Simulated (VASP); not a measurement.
# Ca3GeN (P4/mmm) in VASP: further runs

The runs below take Ca3GeN through single point, with PBEsol.

Everything below comes from runs of VASP 6.6.1. Logs are shortened: lines on timing, memory, paths and dates and some standing lists are left out, and cuts for length are marked.

### Step 1. The cell of the first run

It takes space group P4/mmm (No. 123, tetragonal). Conventional cell: a = 5.138 Å, b = 5.138 Å, c = 4.567 Å, α = 90.00°, β = 90.00°, γ = 90.00°. Within 3.4 Å of Ca (site symmetry mmm) lie 2 N at 2.57 Å. Within 3.0 Å of Ca (site symmetry 4/mmm) lie 2 N at 2.28 Å. Within 4.5 Å of Ge (site symmetry 4/mmm) lie 12 Ca at 3.44 to 3.63 Å and 8 N at 4.29 Å. Within 3.0 Å of N (site symmetry 4/mmm) lie 6 Ca at 2.28 to 2.57 Å.

### Step 2. Single point, PBEsol (strain +0.080 along x and y, -0.040 along z)

INCAR

```
SYSTEM = Ca3GeN
PREC = Accurate
ENCUT = 520
EDIFF = 1E-7
ISMEAR = 0
SIGMA = 0.15
LREAL = .False.
LASPH = .True.
NELM = 60
ALGO = Normal
ISIF = 2
LWAVE = .False.
LCHARG = .False.
GGA = PS
NBANDS = 32
```

KPOINTS

```
regular mesh
0
Gamma
  10 10 10
  0 0 0
```

POSCAR

```
Ca3GeN
1.0
    5.1378840000      0.0000000000      0.0000000000
    0.0000000000      5.1378840000      0.0000000000
    0.0000000000      0.0000000000      4.5670080000
Ca Ge N
3 1 1
Direct
    0.0000000000      0.5000000000      0.5000000000
    0.5000000000      0.0000000000      0.5000000000
    0.5000000000      0.5000000000      0.0000000000
    0.0000000000      0.0000000000      0.0000000000
    0.5000000000      0.5000000000      0.5000000000
```

Potentials or basis: VASP PAW PBE potentials, release 64 (Ca_sv, Ge_d, N).

On the command line:

```
$ cat potpaw_PBE.64/Ca_sv/POTCAR potpaw_PBE.64/Ge_d/POTCAR potpaw_PBE.64/N/POTCAR > POTCAR
$ mpirun -np 1 vasp_std > vasp.out
```

OUTCAR:

```text
SYSTEM = Ca3GeN
   PREC = Accurate
   ENCUT = 520
   EDIFF = 1E-7
   ISMEAR = 0
   LREAL = .False.
   LASPH = .True.
   NELM = 60
   ISIF = 2
   GGA = PS

 ion  position               nearest neighbor table
   1  0.000  0.500  0.500-
   2  0.500  0.000  0.500-
   3  0.500  0.500  0.000-   5 2.28   5 2.28
   4  0.000  0.000  0.000-
   5  0.500  0.500  0.500-   3 2.28   3 2.28

  LATTYP: Found a simple tetragonal cell.
 ALAT       =     5.1378840000
 C/A-ratio  =     0.8888888889

  Lattice vectors:

 A1 = (   5.1378840000,   0.0000000000,   0.0000000000)
 A2 = (   0.0000000000,   5.1378840000,   0.0000000000)
 A3 = (   0.0000000000,   0.0000000000,   4.5670080000)

Analysis of symmetry for initial positions (statically):
=====================================================================
 Subroutine PRICEL returns:
 Original cell was already a primitive cell.

 Routine SETGRP: Setting up the symmetry group for a
 simple tetragonal supercell.

 Subroutine GETGRP returns: Found 16 space group operations
 (whereof 16 operations were pure point group operations)
 out of a pool of 16 trial point group operations.

The static configuration has the point symmetry D_4h.

Analysis of symmetry for dynamics (positions and initial velocities):
=====================================================================
 Subroutine PRICEL returns:
 Original cell was already a primitive cell.

 Routine SETGRP: Setting up the symmetry group for a
 simple tetragonal supercell.

 Subroutine GETGRP returns: Found 16 space group operations
 (whereof 16 operations were pure point group operations)
 out of a pool of 16 trial point group operations.

The dynamic configuration has the point symmetry D_4h.

 Subroutine INISYM returns: Found 16 space group operations
 (whereof 16 operations are pure point group operations),
 and found     1 'primitive' translations

----------------------------------------------------------------------------------------

                                     Primitive cell

  volume of cell :     120.5592

  direct lattice vectors                    reciprocal lattice vectors
     5.137884000  0.000000000  0.000000000     0.194632654  0.000000000  0.000000000
     0.000000000  5.137884000  0.000000000     0.000000000  0.194632654  0.000000000
     0.000000000  0.000000000  4.567008000     0.000000000  0.000000000  0.218961736

  length of vectors
     5.137884000  5.137884000  4.567008000     0.194632654  0.194632654  0.218961736

  position of ions in fractional coordinates (direct lattice)
     0.000000000  0.500000000  0.500000000
     0.500000000  0.000000000  0.500000000
     0.500000000  0.500000000  0.000000000
     0.000000000  0.000000000  0.000000000
     0.500000000  0.500000000  0.500000000

  ion indices of the primitive-cell ions
   primitive index   ion index
                 1           1
                 2           2
                 3           3
                 4           4
                 5           5

----------------------------------------------------------------------------------------

 KPOINTS: regular mesh

Automatic generation of k-mesh.
 Grid dimensions read from file:
 generate k-points for:   10   10   10

 Generating k-lattice:

  Cartesian coordinates                     Fractional coordinates (reciprocal lattice)
     0.019463265  0.000000000  0.000000000     0.100000000  0.000000000  0.000000000
     0.000000000  0.019463265  0.000000000     0.000000000  0.100000000  0.000000000
     0.000000000  0.000000000  0.021896174     0.000000000  0.000000000  0.100000000

  Length of vectors
     0.019463265  0.019463265  0.021896174

  Shift w.r.t. Gamma in fractional coordinates (k-lattice)
     0.000000000  0.000000000  0.000000000

 Subroutine IBZKPT returns following result:
 ===========================================

 Found    126 irreducible k-points:

 Following reciprocal coordinates:
            Coordinates               Weight
  0.000000  0.000000  0.000000      1.000000
  0.100000  0.000000  0.000000      4.000000
  0.200000  0.000000  0.000000      4.000000
  0.300000  0.000000  0.000000      4.000000
  0.400000  0.000000  0.000000      4.000000
  0.500000  0.000000  0.000000      2.000000
[... 16 lines left out ...]
  0.100000  0.000000  0.100000      8.000000
  0.200000  0.000000  0.100000      8.000000
 [... further k-points ...]
   k-points           NKPTS =    126   k-points in BZ     NKDIM =    126   number of bands    NBANDS=     32
   number of dos      NEDOS =    301   number of ions     NIONS =      5
   total plane-waves  NPLWV =  57600
   dimension x,y,z NGX =    40 NGY =   40 NGZ =   36
   dimension x,y,z NGXF=    80 NGYF=   80 NGZF=   72
   ions per type =               3   1   1
   NGX,Y,Z   is equivalent  to a cutoff of  12.94, 12.94, 13.10 a.u.
   NGXF,Y,Z  is equivalent  to a cutoff of  25.89, 25.89, 26.21 a.u.
 SYSTEM =  Ca3GeN
   PREC   = accura    normal or accurate (medium, high low for compatibility)
   ISTART =      0    job   : 0-new  1-cont  2-samecut
   ICHARG =      2    charge: 1-file 2-atom 10-const
   ISPIN  =      1    spin polarized calculation?
   LNONCOLLINEAR =      F non collinear calculations
   LSORBIT =      F    spin-orbit coupling
   LASPH  =      T    aspherical Exc in radial PAW
   ENCUT  =  520.0 eV  38.22 Ry    6.18 a.u.   9.55  9.55  8.49*2*pi/ulx,y,z
   NELM   =     60;   NELMIN=  2; NELMDL= -5     # of ELM steps
   EDIFF  = 0.1E-06   stopping-criterion for ELM
   LREAL  =      F    real-space projection
   EDIFFG = 0.1E-05   stopping-criterion for IOM
   NSW    =      0    number of steps for IOM
   IBRION =     -1    ionic relax: 0-MD 1-quasi-New 2-CG
   NFREE  =      0    steps in history (QN), initial steepest desc. (CG)
   ISIF   =      2    stress and relaxation
   ISYM   =      2    0-nonsym 1-usesym 2-fastsym
   POTIM  = 0.5000    time-step for ionic-motion
   TEBEG  =    0.0;   TEEND  =   0.0 temperature during run
   PSTRESS=    0.0 pullay stress
   NELECT =      49.0000    total number of electrons
   NUPDOWN=      -1.0000    fix difference up-down
   EMIN   =  10.00;   EMAX   =-10.00  energy-range for DOS
   EFERMI =   0.00;   METHOD = LEGACY
   ISMEAR =     0;   SIGMA  =   0.15  broadening in eV -4-tet -1-fermi 0-gaus
   EFERMI_NEDOS =   21; number of points for ismear=-14 and -15
   IALGO  =     38    algorithm
   IMIX   =      4    mixing-type and parameters
     AMIX     =   0.40;   BMIX     =  1.00
     AMIX_MAG =   1.60;   BMIX_MAG =  1.00
  volume/ion in A,a.u.               =      24.11       162.71
  Fermi-wavevector in a.u.,A,eV,Ry     =   1.212663  2.291600 20.008063  1.470551
  Thomas-Fermi vector in A             =   2.348140
   LORBIT       =      0    0 simple, 1 ext, 2 COOP (PROOUT), +10 PAW based schemes
   GGA     = PS    functional components
   LHFCALC =     F    Hartree Fock is set to
   AEXX    =    0.0000 exact exchange contribution
   IVDW    =     0    specifies the selected vdW correction
   LEPSILON=     F    determine dielectric tensor
   LRPA    =     F    only Hartree local field effects (RPA)
 non-spin polarized calculation
 Gauss-broadening in eV      SIGMA  =   0.15
  energy-cutoff  :      520.00
  volume of cell :      120.56
 maximum number of plane-waves:      3288
 NGX is ok and might be reduce to    40
   NGX = 19   NGY = 19   NGZ = 17

 number of electron      48.9999999 magnetization

 Free energy of the ion-electron system (eV)
  ---------------------------------------------------
  ext. energy  EPLUGINS =         0.00000000
  ---------------------------------------------------
  free energy    TOTEN  =       -23.52746125 eV

  energy without entropy =      -23.49970464  energy(sigma->0) =      -23.51358294

 E-fermi :   2.5756     XC(G=0):  -9.3317

 val. band max:        2.5575099120   @ k =   0.2000   0.2000   0.0000
 cond. band min:       2.5940275570   @ k =   0.2000   0.1000   0.2000
 fundamental gap:      0.0365176450
 Fermi energy:         2.5755768904

 k-point     1 :       0.0000    0.0000    0.0000
  band No.  band energies     occupation
      1     -37.5466      2.00000
      2     -37.5186      2.00000
      3     -36.7589      2.00000
      4     -20.7414      2.00000
      5     -20.7288      2.00000
      6     -20.7288      2.00000
[... 24 lines left out ...]
     31       4.8811      0.00000
     32       7.1049      0.00000

 k-point     2 :       0.1000    0.0000    0.0000
  band No.  band energies     occupation
      1     -37.5459      2.00000
      2     -37.5192      2.00000
      3     -36.7590      2.00000
      4     -20.7414      2.00000
      5     -20.7289      2.00000
      6     -20.7288      2.00000
[... 24 lines left out ...]
     31       5.0920      0.00000
     32       7.0485      0.00000

 k-point     3 :       0.2000    0.0000    0.0000
  band No.  band energies     occupation
      1     -37.5437      2.00000
      2     -37.5211      2.00000
      3     -36.7592      2.00000
      4     -20.7414      2.00000
      5     -20.7291      2.00000
      6     -20.7288      2.00000
[... 24 lines left out ...]
     31       5.5436      0.00000
     32       6.8953      0.00000

 k-point     4 :       0.3000    0.0000    0.0000
  band No.  band energies     occupation
      1     -37.5405      2.00000
      2     -37.5240      2.00000
      3     -36.7595      2.00000
      4     -20.7415      2.00000
      5     -20.7294      2.00000
      6     -20.7288      2.00000
[... 654 lines left out ...]
     31       5.3653      0.00000
     32       7.1411      0.00000

 k-point    23 :       0.1000    0.0000    0.1000
  band No.  band energies     occupation
      1     -37.5456      2.00000
      2     -37.5192      2.00000
      3     -36.7590      2.00000
      4     -20.7413      2.00000
      5     -20.7290      2.00000
      6     -20.7290      2.00000
[... 24 lines left out ...]
     31       5.6346      0.00000
     32       7.0758      0.00000

 k-point    24 :       0.2000    0.0000    0.1000
  band No.  band energies     occupation
      1     -37.5435      2.00000
      2     -37.5210      2.00000
      3     -36.7592      2.00000
      4     -20.7413      2.00000
      5     -20.7292      2.00000
      6     -20.7290      2.00000
[... 24 lines left out ...]
     31       6.0836      0.00000
     32       6.9131      0.00000

 [... further k-points ...]

------------------------ aborting loop because EDIFF is reached ----------------------------------------

  FORCE on cell =-STRESS in cart. coord.  units (eV):
  Direction    XX          YY          ZZ          XY          YZ          ZX
  --------------------------------------------------------------------------------------
  -------------------------------------------------------------------------------------
  Total       -5.0962058     -5.0962058      0.3030945      0.0000000     -0.0000000      0.0000000
  in kB      -67.7262737    -67.7262737      4.0279885      0.0000000     -0.0000000      0.0000000
  external PRESSURE =     -43.8081863 kB  Pullay stress =       0.0000000 kB

 VOLUME and BASIS-vectors are now :
 -----------------------------------------------------------------------------
  energy-cutoff  :      520.00
  volume of cell :      120.56
      direct lattice vectors                 reciprocal lattice vectors
     5.137884000  0.000000000  0.000000000     0.194632654  0.000000000  0.000000000
     0.000000000  5.137884000  0.000000000     0.000000000  0.194632654  0.000000000
     0.000000000  0.000000000  4.567008000     0.000000000  0.000000000  0.218961736

 POSITION                                       TOTAL-FORCE (eV/Angst)
 -----------------------------------------------------------------------------------
      0.00000      2.56894      2.28350         0.000000      0.000000      0.000000
      2.56894      0.00000      2.28350         0.000000      0.000000      0.000000
      2.56894      2.56894      0.00000         0.000000      0.000000      0.000000
      0.00000      0.00000      0.00000         0.000000      0.000000      0.000000
      2.56894      2.56894      2.28350         0.000000      0.000000      0.000000
 -----------------------------------------------------------------------------------
    total drift:                               -0.000000      0.000000     -0.000000

  FREE ENERGIE OF THE ION-ELECTRON SYSTEM (eV)
  ---------------------------------------------------
  free  energy   TOTEN  =       -23.5274612488 eV

  energy  without entropy=      -23.4997046351  energy(sigma->0) =      -23.51358294
```

Run time: 12 min. Hardware: 1 thread of Oxide Virtual Turin-like, shared host; peak memory 0.52 GiB.

Results:

* Free energy: -23.5275 eV
* Pressure: -4.4 GPa

Stress tensor (GPa, compression positive):
```
-6.77  0.00  0.00
 0.00 -6.77  0.00
 0.00  0.00  0.40
```

Caveat: the cell differs from its parent crystal (strain +0.080 along x and y, -0.040 along z); the PAW data sets were made with another functional, which shifts forces and pressure a little.

(Continued in part 2 of 2.)
